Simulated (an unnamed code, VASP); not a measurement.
# Cross-check of SrLiH3 between VASP and the unnamed code, part 2 of 3

Aim: how closely do two programs agree when they are given the same cell, functional and k mesh? The cell is taken from a series of runs on this material, whose earlier steps may have relaxed, scaled, displaced or heated it; both programs get it as it stands.

VASP 6.6.1 and the unnamed code.

So far: The starting structure; the unnamed code: zone-centre phonons, PBEsol.

## Step 3: VASP: zone-centre phonons, PBEsol

Level of this step: PBEsol; plane waves and PAW (Li_sv, Sr_sv, H) (VASP).

The same cell, functional and mesh now go to VASP, with its own data sets.

Lines of VASP's logs that name or quote its potential files are left out.

The input, INCAR:

```
SYSTEM = SrLiH3
PREC = Accurate
ENCUT = 750
EDIFF = 1E-08
NELM = 120
ISMEAR = 0
SIGMA = 0.01
LREAL = .FALSE.
ALGO = Normal
GGA = PS
NBANDS = 26
LORBIT = 11
LWAVE = .FALSE.
LCHARG = .FALSE.
ISIF = 2
IBRION = 8
LEPSILON = .TRUE.
LASPH = .TRUE.
GGA_COMPAT = .FALSE.
EFERMI = MIDGAP
KPAR = 2
```

The input, POSCAR:

```
SrLiH3
1.0
    6.2520537932      0.0000000000      0.0000000000
    0.0000000000      6.2520537932      0.0000000000
    0.0000000000      0.0000000000      4.4344759261
Li Sr H
2 2 6
Direct
    0.5000000000      0.0000000000      0.0000000000
    0.0000000000      0.5000000000      0.0000000000
    0.0000000000      0.0000000000      0.5000000000
    0.5000000000      0.5000000000      0.5000000000
    0.0000000000      0.0000000000      0.0000000000
    0.5000000000      0.5000000000      0.0000000000
    0.3553922829      0.1446077171      0.5000000000
    0.6446077171      0.8553922829      0.5000000000
    0.1446077171      0.6446077171      0.5000000000
    0.8553922829      0.3553922829      0.5000000000
```

The input, KPOINTS:

```
Automatic mesh
0
Gamma
4 4 6
0 0 0
```

Potentials, in the order of the species: Li_sv, Sr_sv and H (PBE family, release 64).

Command:

```
> mpirun -np 2 vasp_std
```

The log of the run:

```text
[banner, memory and clock lines left out]
running    2 mpi-ranks, on    1 nodes
 distrk:  each k-point on    1 cores,    2 groups
 distr:  one band on    1 cores,    1 groups

 POSCAR found type information on POSCAR LiSrH
 POSCAR found :  3 types and      10 ions
|                                                                             |
|               ----> ADVICE to this user running VASP <----                  |
|                                                                             |
|     You enforced a specific xc type in the INCAR file but a different       |
|     [... a line on the potential file left out ...]
|     I HOPE YOU KNOW WHAT YOU ARE DOING!                                     |
|                                                                             |

 LDA part: xc-table for (Slater+PW92), standard interpolation
 POSCAR, INCAR and KPOINTS ok, starting setup
 FFT: planning ... GRIDC
 FFT: planning ... GRID_SOFT
 FFT: planning ... GRID
 WAVECAR not read
 entering main loop
       N       E                     dE             d eps       ncg     rms          rms(c)
DAV:   1     0.198407203054E+03    0.19841E+03   -0.15850E+04  1248   0.140E+03
DAV:   2    -0.850176268629E+01   -0.20691E+03   -0.19356E+03  1450   0.302E+02
DAV:   3    -0.295564112260E+02   -0.21055E+02   -0.20926E+02  2038   0.707E+01
DAV:   4    -0.313998185088E+02   -0.18434E+01   -0.18366E+01  2136   0.212E+01
DAV:   5    -0.314828290029E+02   -0.83010E-01   -0.83005E-01  1824   0.311E+00    0.337E+01
DAV:   6    -0.292474357342E+02    0.22354E+01   -0.16313E+00  1530   0.440E+00    0.201E+01
DAV:   7    -0.286675637797E+02    0.57987E+00   -0.26355E+00  1702   0.561E+00    0.243E+00
DAV:   8    -0.286586720457E+02    0.88917E-02   -0.48599E-01  1914   0.220E+00    0.547E-01
DAV:   9    -0.286564075903E+02    0.22645E-02   -0.14794E-02  1712   0.446E-01    0.312E-01
DAV:  10    -0.286568187786E+02   -0.41119E-03   -0.27417E-03  2064   0.283E-01    0.577E-01
DAV:  11    -0.286568197705E+02   -0.99192E-06   -0.41787E-04  1696   0.102E-01    0.805E-02
DAV:  12    -0.286567966635E+02    0.23107E-04   -0.14936E-04  1822   0.557E-02    0.217E-02
DAV:  13    -0.286568041926E+02   -0.75291E-05   -0.23064E-05  1766   0.229E-02    0.229E-02
DAV:  14    -0.286568044169E+02   -0.22428E-06   -0.18861E-06  1896   0.550E-03    0.377E-03
DAV:  15    -0.286568043565E+02    0.60363E-07   -0.49227E-07  1620   0.257E-03    0.117E-03
DAV:  16    -0.286568043287E+02    0.27831E-07   -0.28014E-08  1540   0.712E-04    0.131E-03
DAV:  17    -0.286568043511E+02   -0.22455E-07   -0.70987E-09  1138   0.462E-04    0.156E-04
DAV:  18    -0.286568043626E+02   -0.11500E-07   -0.27338E-09   906   0.231E-04    0.259E-04
DAV:  19    -0.286568043620E+02    0.66393E-09   -0.91545E-10   854   0.129E-04
   1 F= -.28656804E+02 E0= -.28656804E+02  d E =0.000000E+00
 Linear response reoptimize wavefunctions to high precision
DAV:   1    -0.286568043625E+02   -0.52478E-09   -0.46489E-10   866   0.813E-05
DAV:   2    -0.286568043625E+02   -0.22737E-10   -0.25183E-10   824   0.575E-05
 Linear response G [H, r] |phi>, progress :
  Direction:   1
       N       E                     dE             d eps       ncg     rms
RMM:   1    -0.926183048405E+02   -0.92618E+02    0.13576E+03  1735   0.217E+02
RMM:   2    -0.105995562418E+03   -0.13377E+02   -0.70953E+01  2568   0.303E+01
RMM:   3    -0.107080034182E+03   -0.10845E+01   -0.11521E+01  3040   0.108E+01
RMM:   4    -0.107395130815E+03   -0.31510E+00   -0.26588E+00  3128   0.487E+00
RMM:   5    -0.107522050153E+03   -0.12692E+00   -0.10567E+00  3230   0.274E+00
RMM:   6    -0.107580246163E+03   -0.58196E-01   -0.38364E-01  3328   0.154E+00
RMM:   7    -0.107597860713E+03   -0.17615E-01   -0.18489E-01  3335   0.887E-01
RMM:   8    -0.107605294357E+03   -0.74336E-02   -0.34104E-02  3360   0.544E-01
RMM:   9    -0.107608385466E+03   -0.30911E-02    0.29576E-02  3396   0.354E-01
RMM:  10    -0.107609768388E+03   -0.13829E-02   -0.48472E-03  3401   0.256E-01
RMM:  11    -0.107610417150E+03   -0.64876E-03   -0.45440E-03  3350   0.186E-01
RMM:  12    -0.107610780664E+03   -0.36351E-03    0.60287E-03  3315   0.143E-01
RMM:  13    -0.107611027608E+03   -0.24694E-03   -0.65359E-03  3294   0.111E-01
RMM:  14    -0.107611156170E+03   -0.12856E-03   -0.92908E-04  3249   0.889E-02
RMM:  15    -0.107611263116E+03   -0.10695E-03   -0.26964E-03  3197   0.708E-02
RMM:  16    -0.107611325946E+03   -0.62830E-04   -0.39943E-03  3173   0.581E-02
RMM:  17    -0.107611371872E+03   -0.45926E-04   -0.58492E-04  3155   0.485E-02
RMM:  18    -0.107611399362E+03   -0.27490E-04   -0.29256E-03  3149   0.411E-02
RMM:  19    -0.107611427220E+03   -0.27858E-04   -0.40725E-04  3137   0.350E-02
RMM:  20    -0.107611445727E+03   -0.18506E-04   -0.15330E-03  3141   0.299E-02
[...]
RMM:  19    -0.314622932060E+00    0.56368E-07   -0.92274E-07  5590   0.527E-04    0.235E-04
RMM:  20    -0.314622293674E+00    0.63839E-06   -0.11974E-06  5434   0.495E-04    0.140E-04
RMM:  21    -0.314621700147E+00    0.59353E-06   -0.12428E-07  5468   0.459E-04    0.788E-05
RMM:  22    -0.314621469041E+00    0.23111E-06   -0.95449E-07  5567   0.424E-04    0.858E-05
RMM:  23    -0.314621461886E+00    0.71551E-08   -0.29753E-07  5422   0.395E-04    0.867E-05
[...]
RMM:   9    -0.176302312225E-01    0.38565E-06    0.12639E-07  5590   0.667E-04    0.942E-05
RMM:  10    -0.176301415976E-01    0.89625E-07   -0.36913E-07  5673   0.376E-04    0.110E-04
RMM:  11    -0.176302434975E-01   -0.10190E-06    0.24190E-07  5671   0.222E-04    0.259E-05
RMM:  12    -0.176302420198E-01    0.14776E-08   -0.17755E-07  5742   0.135E-04    0.106E-05
RMM:  13    -0.176302607437E-01   -0.18724E-07    0.13138E-07  5837   0.845E-05    0.731E-06
RMM:  14    -0.176302544391E-01    0.63046E-08   -0.63096E-08  5530   0.594E-05    0.283E-06
 first order change of Fermi-energy   0.25513E-04
 force on displaced ion       5 direction 1 :   0.546  -0.000   0.000
 Born effective charge ion    5 direction 1 :  -1.088   0.018   0.000
 Linear response progress:
  Degree of freedom:   6/  8
       N       E                     dE             d eps       ncg     rms          rms(c)
RMM:   1    -0.162342614837E-01   -0.16234E-01    0.49878E-03  2578   0.379E-01
RMM:   2    -0.163326299809E-01   -0.98368E-04   -0.12787E-03  2675   0.688E-02    0.403E-01
RMM:   3    -0.167067888915E-01   -0.37416E-03   -0.28861E-04  2563   0.423E-02    0.219E-01
RMM:   4    -0.173843128634E-01   -0.67752E-03   -0.11742E-04  2433   0.341E-02    0.939E-03
RMM:   5    -0.174540056816E-01   -0.69693E-04   -0.14173E-05  2727   0.897E-03    0.406E-03
RMM:   6    -0.174823399317E-01   -0.28334E-04   -0.29907E-06  2853   0.425E-03    0.292E-03
RMM:   7    -0.174791241135E-01    0.32158E-05   -0.12693E-07  2842   0.179E-03    0.269E-03
RMM:   8    -0.174855966284E-01   -0.64725E-05    0.72110E-07  2974   0.892E-04    0.412E-04
RMM:   9    -0.174858801159E-01   -0.28349E-06   -0.85556E-07  3156   0.402E-04    0.203E-04
RMM:  10    -0.174863799936E-01   -0.49988E-06    0.50436E-07  3139   0.240E-04    0.230E-05
RMM:  11    -0.174862421233E-01    0.13787E-06   -0.30621E-07  3260   0.129E-04    0.590E-05
RMM:  12    -0.174863017060E-01   -0.59583E-07    0.19802E-07  3173   0.863E-05    0.169E-05
RMM:  13    -0.174863322662E-01   -0.30560E-07   -0.11920E-07  3212   0.583E-05    0.119E-05
RMM:  14    -0.174863149980E-01    0.17268E-07    0.82633E-08  3003   0.451E-05    0.138E-05
RMM:  15    -0.174863620711E-01   -0.47073E-07   -0.37383E-08  2987   0.376E-05    0.771E-06
RMM:  16    -0.174863466931E-01    0.15378E-07    0.37108E-08  2876   0.326E-05    0.227E-06
RMM:  17    -0.174863478080E-01   -0.11149E-08   -0.42837E-09  2604   0.296E-05    0.246E-06
 first order change of Fermi-energy   0.39603E-04
 force on displaced ion       5 direction 3 :   0.000  -0.000  -7.926
 Born effective charge ion    5 direction 3 :   0.000   0.000  -0.933
 Linear response progress:
  Degree of freedom:   7/  8
       N       E                     dE             d eps       ncg     rms          rms(c)
RMM:   1    -0.163154391395E-01   -0.16315E-01   -0.81793E-03  4516   0.331E-01
RMM:   2    -0.159658268240E-01    0.34961E-03   -0.72815E-04  4559   0.841E-02    0.273E-01
RMM:   3    -0.162603802574E-01   -0.29455E-03   -0.22584E-04  4562   0.430E-02    0.129E-01
RMM:   4    -0.167565864602E-01   -0.49621E-03   -0.11688E-04  4750   0.333E-02    0.190E-02
RMM:   5    -0.168969499370E-01   -0.14036E-03   -0.60311E-05  5207   0.128E-02    0.781E-03
RMM:   6    -0.169046780035E-01   -0.77281E-05   -0.44381E-05  5462   0.530E-03    0.225E-03
RMM:   7    -0.169070360388E-01   -0.23580E-05   -0.30634E-05  5899   0.255E-03    0.205E-03
RMM:   8    -0.169042082003E-01    0.28278E-05   -0.20787E-05  5576   0.158E-03    0.719E-04
RMM:   9    -0.169033551671E-01    0.85303E-06   -0.15124E-05  6003   0.850E-04    0.369E-04
RMM:  10    -0.169027594730E-01    0.59569E-06   -0.88668E-06  5929   0.491E-04    0.101E-04
RMM:  11    -0.169025204498E-01    0.23902E-06   -0.79289E-06  6030   0.304E-04    0.165E-04
RMM:  12    -0.169020505743E-01    0.46988E-06   -0.17281E-06  5965   0.192E-04    0.523E-05
RMM:  13    -0.169019603740E-01    0.90200E-07   -0.12569E-06  5950   0.131E-04    0.503E-05
RMM:  14    -0.169019092224E-01    0.51152E-07   -0.28707E-07  6017   0.921E-05    0.190E-05
RMM:  15    -0.169018934579E-01    0.15765E-07   -0.42265E-07  5924   0.687E-05    0.134E-05
RMM:  16    -0.169018712901E-01    0.22168E-07    0.23897E-08  5939   0.545E-05    0.185E-06
RMM:  17    -0.169018684630E-01    0.28271E-08   -0.11343E-07  5961   0.457E-05    0.367E-06
RMM:  18    -0.169018709543E-01   -0.24912E-08    0.44682E-08  5701   0.402E-05    0.160E-06
 first order change of Fermi-energy   0.85153E-01
 force on displaced ion       7 direction 1 :  -2.727  -1.329   0.000
 Born effective charge ion    7 direction 1 :  -1.014  -0.022   0.000
 Linear response progress:
  Degree of freedom:   8/  8
       N       E                     dE             d eps       ncg     rms          rms(c)
RMM:   1    -0.161116757624E-01   -0.16112E-01   -0.93855E-03  3462   0.310E-01
RMM:   2    -0.161922080763E-01   -0.80532E-04   -0.28675E-04  3821   0.513E-02    0.102E-01
RMM:   3    -0.164968359389E-01   -0.30463E-03   -0.14392E-04  3709   0.353E-02    0.523E-02
RMM:   4    -0.171850350683E-01   -0.68820E-03   -0.15803E-04  3548   0.391E-02    0.801E-03
RMM:   5    -0.172400407117E-01   -0.55006E-04   -0.12656E-05  4192   0.126E-02    0.301E-03
RMM:   6    -0.172354915571E-01    0.45492E-05   -0.30683E-06  4436   0.556E-03    0.109E-03
RMM:   7    -0.172367384800E-01   -0.12469E-05    0.45594E-08  4431   0.248E-03    0.213E-04
RMM:   8    -0.172359060403E-01    0.83244E-06   -0.77992E-07  4653   0.126E-03    0.225E-04
RMM:   9    -0.172356465322E-01    0.25951E-06   -0.73191E-08  4644   0.637E-04    0.128E-04
RMM:  10    -0.172356530823E-01   -0.65501E-08   -0.22160E-07  4607   0.365E-04    0.379E-05
RMM:  11    -0.172355620708E-01    0.91011E-07   -0.19222E-07  4720   0.204E-04    0.252E-05
RMM:  12    -0.172355457929E-01    0.16278E-07   -0.30028E-09  4804   0.123E-04    0.109E-05
RMM:  13    -0.172355696105E-01   -0.23818E-07   -0.74594E-08  4811   0.760E-05    0.698E-06
RMM:  14    -0.172355578511E-01    0.11759E-07   -0.62590E-10  4707   0.523E-05    0.292E-06
RMM:  15    -0.172355460904E-01    0.11761E-07   -0.39522E-08  4666   0.377E-05    0.222E-06
RMM:  16    -0.172355478849E-01   -0.17945E-08   -0.18171E-08  4296   0.291E-05    0.137E-06
 first order change of Fermi-energy  -0.41993E-03
 force on displaced ion       7 direction 3 :   0.000  -0.000   0.628
 Born effective charge ion    7 direction 3 :   0.001  -0.001  -1.072
 Born effective charges drift removed
 Linear response finished
```

(Part 2 of 3 ends here.)

[Lines on the potential files, build, host, timing and source positions are cut from VASP's logs without a mark.]

[Logs are printed without paths, hosts, clocks, repeated set-up lines and the standing remarks that a program may print on its own settings, such as how far it seeks lower states.]

[Hosts, paths, dates, database ids (printed as entryN), source tags and the programs' standing remarks are cut or masked in the printed files.]

[VASP runs that did not converge can be left out without a line of their own.]
